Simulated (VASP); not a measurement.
# TePdSe (P3m1) in VASP: a series of runs, part 2 of 2

VASP 6.6.1. The steps go on from the part before.

## (5) Single point, PBEsol

This run uses another cell than the first one, of 24.63 Å³/atom.

File INCAR:

```
PREC     = Accurate       # precision mode
ENCUT    = 500            # plane-wave cutoff, eV
EDIFF    = 1E-6           # SCF threshold, eV
ISMEAR   = 0              # smearing method
SIGMA    = 0.1            # smearing width, eV
LREAL    = False          # projectors in reciprocal space
LASPH    = True           # aspherical terms in the spheres
NELM     = 120            # most SCF steps
ALGO     = Normal         # electronic algorithm
ISIF     = 2              # what is computed and relaxed
LWAVE    = False          # write WAVECAR
LCHARG   = False          # write CHGCAR
GGA      = PS             # functional
NBANDS   = 18             # bands
GGA_COMPAT= False
```

File KPOINTS:

```
Automatic mesh
0
Gamma
  9 9 6
```

File POSCAR:

```
TePdSe
1.0
    4.0542182166      0.0000000000      0.0000000000
   -2.0271091083      3.5110530655      0.0000000000
    0.0000000000      0.0000000000      5.1912231498
Te Pd Se
1 1 1
Direct
    0.0000000000      0.0000000000      0.7305500000
    0.3333333333      0.6666666667      0.0089100000
    0.6666666667      0.3333333333      0.2605400000
```

Potentials or basis: VASP PAW PBE potentials, release 64 (Te, Pd, Se).

Run with:

```console
$ cat potpaw_PBE.64/Te/POTCAR potpaw_PBE.64/Pd/POTCAR potpaw_PBE.64/Se/POTCAR > POTCAR
$ mpirun -np 1 vasp_std > vasp.out
```

OUTCAR:

```text
PREC = Accurate
   ENCUT = 500
   EDIFF = 1E-6
   ISMEAR = 0
   LREAL = False
   LASPH = True
   NELM = 120
   ISIF = 2
   GGA = PS

 ion  position               nearest neighbor table
   1  0.000  0.000  0.731-   2 2.75   2 2.75   2 2.75
   2  0.333  0.667  0.009-   3 2.68   3 2.68   3 2.68   1 2.75   1 2.75   1 2.75
   3  0.667  0.333  0.261-   2 2.68   2 2.68   2 2.68

  LATTYP: Found a hexagonal cell.
 ALAT       =     4.0542182166
 C/A-ratio  =     1.2804498605

  Lattice vectors:

 A1 = (   4.0542182166,   0.0000000000,   0.0000000000)
 A2 = (  -2.0271091083,   3.5110530655,   0.0000000000)
 A3 = (   0.0000000000,   0.0000000000,   5.1912231498)

Analysis of symmetry for initial positions (statically):
=====================================================================
 Subroutine PRICEL returns:
 Original cell was already a primitive cell.

 Routine SETGRP: Setting up the symmetry group for a
 hexagonal supercell.

 Subroutine GETGRP returns: Found  6 space group operations
 (whereof  6 operations were pure point group operations)
 out of a pool of 24 trial point group operations.

The static configuration has the point symmetry C_3v.

Analysis of symmetry for dynamics (positions and initial velocities):
=====================================================================
 Subroutine PRICEL returns:
 Original cell was already a primitive cell.

 Routine SETGRP: Setting up the symmetry group for a
 hexagonal supercell.

 Subroutine GETGRP returns: Found  6 space group operations
 (whereof  6 operations were pure point group operations)
 out of a pool of 24 trial point group operations.

The dynamic configuration has the point symmetry C_3v.

 Subroutine INISYM returns: Found  6 space group operations
 (whereof  6 operations are pure point group operations),
 and found     1 'primitive' translations

[... 113 lines left out ...]
   IALGO  =     38    algorithm
   IMIX   =      4    mixing-type and parameters
     AMIX     =   0.40;   BMIX     =  1.00
     AMIX_MAG =   1.60;   BMIX_MAG =  1.00
  volume/ion in A,a.u.               =      24.63       166.22
  Fermi-wavevector in a.u.,A,eV,Ry     =   1.093145  2.065744 16.258490  1.194965
  Thomas-Fermi vector in A             =   2.229424
   LORBIT       =      0    0 simple, 1 ext, 2 COOP (PROOUT), +10 PAW based schemes
   GGA     = PS    functional components
   LHFCALC =     F    Hartree Fock is set to
   AEXX    =    0.0000 exact exchange contribution
   IVDW    =     0    specifies the selected vdW correction
   LEPSILON=     F    determine dielectric tensor
   LRPA    =     F    only Hartree local field effects (RPA)
 non-spin polarized calculation
 Gauss-broadening in eV      SIGMA  =   0.10
  energy-cutoff  :      500.00
  volume of cell :       73.89
 maximum number of plane-waves:      1902
 NGX is ok and might be reduce to    30
   NGX = 15   NGY = 15   NGZ = 19

 number of electron      22.0000003 magnetization

 Free energy of the ion-electron system (eV)
  ---------------------------------------------------
  ext. energy  EPLUGINS =         0.00000000
  ---------------------------------------------------
  free energy    TOTEN  =       -14.11223652 eV

  energy without entropy =      -14.10756123  energy(sigma->0) =      -14.10989888

 E-fermi :   5.5949     XC(G=0): -10.2317

 val. band max:        5.5102096008   @ k =  -0.1111   0.3333   0.1667
 cond. band min:       5.6398006178   @ k =  -0.1111   0.3333   0.3333
 fundamental gap:      0.1295910170
 Fermi energy:         5.5949117295

 k-point     1 :       0.0000    0.0000    0.0000
  band No.  band energies     occupation
      1      -7.9337      2.00000
      2      -5.2213      2.00000
      3       0.2681      2.00000
      4       1.1634      2.00000
      5       1.1634      2.00000
      6       2.7919      2.00000
[... 481 lines left out ...]
      5       1.5541      2.00000
      6       2.0582      2.00000
[... 10 lines left out ...]
     17      13.2165      0.00000
     18      14.4607      0.00000

 [... further k-points ...]

------------------------ aborting loop because EDIFF is reached ----------------------------------------

  FORCE on cell =-STRESS in cart. coord.  units (eV):
  Direction    XX          YY          ZZ          XY          YZ          ZX
  --------------------------------------------------------------------------------------
  -------------------------------------------------------------------------------------
  Total       -4.6092108     -4.6092032     -4.1975872      0.0000000      0.0000000     -0.0000000
  in kB      -99.9362258    -99.9360606    -91.0114644      0.0000000      0.0000000     -0.0000000
  external PRESSURE =     -96.9612502 kB  Pullay stress =       0.0000000 kB

 VOLUME and BASIS-vectors are now :
 -----------------------------------------------------------------------------
  energy-cutoff  :      500.00
  volume of cell :       73.89
      direct lattice vectors                 reciprocal lattice vectors
     4.054218217  0.000000000  0.000000000     0.246656679  0.142407418  0.000000000
    -2.027109108  3.511053066  0.000000000     0.000000000  0.284814835  0.000000000
     0.000000000  0.000000000  5.191223150     0.000000000  0.000000000  0.192632829

 POSITION                                       TOTAL-FORCE (eV/Angst)
 -----------------------------------------------------------------------------------
      0.00000      0.00000      3.79245        -0.000000      0.000000      0.672000
     -0.00000      2.34070      0.04625         0.000000      0.000000     -0.070852
      2.02711      1.17035      1.35252         0.000000      0.000000     -0.601148
 -----------------------------------------------------------------------------------
    total drift:                               -0.000000      0.000008      0.000437

  FREE ENERGIE OF THE ION-ELECTRON SYSTEM (eV)
  ---------------------------------------------------
  free  energy   TOTEN  =       -14.1122365221 eV

  energy  without entropy=      -14.1075612348  energy(sigma->0) =      -14.10989888
```

OSZICAR:

```text
N       E                     dE             d eps       ncg     rms          rms(c)
DAV:   1     0.985129536702E+02    0.98513E+02   -0.92634E+03  2232   0.102E+03
DAV:   2    -0.981569921023E+01   -0.10833E+03   -0.10494E+03  2646   0.197E+02
DAV:   3    -0.144954841565E+02   -0.46798E+01   -0.46365E+01  2734   0.414E+01
DAV:   4    -0.145451888089E+02   -0.49705E-01   -0.49676E-01  2904   0.450E+00
DAV:   5    -0.145457844986E+02   -0.59569E-03   -0.59568E-03  2706   0.436E-01    0.904E+00
DAV:   6    -0.143875843262E+02    0.15820E+00   -0.34148E+00  2384   0.174E+01    0.642E+00
DAV:   7    -0.141322273788E+02    0.25536E+00   -0.84853E-01  2328   0.105E+01    0.319E+00
DAV:   8    -0.141149506610E+02    0.17277E-01   -0.98978E-02  2446   0.194E+00    0.110E+00
DAV:   9    -0.141125180215E+02    0.24326E-02   -0.86984E-03  2628   0.868E-01    0.539E-01
DAV:  10    -0.141122735753E+02    0.24445E-03   -0.23410E-03  2360   0.281E-01    0.910E-02
DAV:  11    -0.141122398206E+02    0.33755E-04   -0.26851E-04  2424   0.129E-01    0.316E-02
DAV:  12    -0.141122373232E+02    0.24975E-05   -0.21883E-05  2762   0.423E-02    0.117E-02
DAV:  13    -0.141122365221E+02    0.80107E-06   -0.24336E-06  1724   0.150E-02
   1 F= -.14112237E+02 E0= -.14109899E+02  d E =-.467529E-02
```

Wall time 99 s (1 thread of Intel Xeon (Emerald Rapids), shared host); peak memory 0.24 GiB.

Results:

- Free energy: -14.1122 eV
- Pressure: -9.7 GPa
- Largest force: 0.672 eV/Å
- Band gap on the k mesh: zero (bands 11 and 12 overlap by 1.38 eV)

Forces on the atoms (eV/Å):
```
Te   0.000  0.000  0.672
Pd   0.000  0.000 -0.071
Se   0.000  0.000 -0.601
```

Levels at points of the mesh, in eV from the Fermi level:
```
           k point  band 8  band 9  band 10  band 11  band 12  band 13  band 14  band 15
(0.00, 0.00, 0.00)   -1.88   -0.23    -0.23     0.88     0.88     1.33     3.53     4.67
(0.00, 0.00, 0.50)   -2.00   -1.03    -0.86    -0.86     1.77     1.77     5.08     6.32
```

Caveat: the cell stands under tension; the PAW data sets were made with another functional, which shifts forces and pressure a little; spin-orbit coupling is left out, which moves the levels of the heavy elements.

## (6) Summary

```csv
cell,gap on the mesh (eV),pressure (GPa),largest force (eV/Å)
"a = 3.927, b = 3.927, c = 5.029 Å, angles 90.0, 90.0, 120.0°, 3 atoms",none,-3.0,0.12
"a = 3.861, b = 3.861, c = 4.944 Å, angles 90.0, 90.0, 120.0°, 3 atoms",none,2.3,0.42
"a = 3.792, b = 3.792, c = 4.855 Å, angles 90.0, 90.0, 120.0°, 3 atoms",none,9.4,0.99
"a = 4.054, b = 4.054, c = 5.191 Å, angles 90.0, 90.0, 120.0°, 3 atoms",none,-9.7,0.67
```

Alike in all rows: task single point; level PBEsol; potentials or basis VASP PAW PBE potentials, release 64 (Te, Pd, Se); no spin polarisation; k mesh 9 × 9 × 6; cutoff (eV) 500; smearing gaussian 0.1 eV.

Caveats: the PAW data sets were made with another functional, which shifts forces and pressure a little; spin-orbit coupling is left out, which moves the levels of the heavy elements; the cell stands under tension (at least some runs); the cell stands under pressure (at least some runs).

Total energies depend on the potentials used, so only differences within one code and one set of settings carry meaning.

The gap in the log of VASP goes by the Fermi energy; the results here count the filled bands.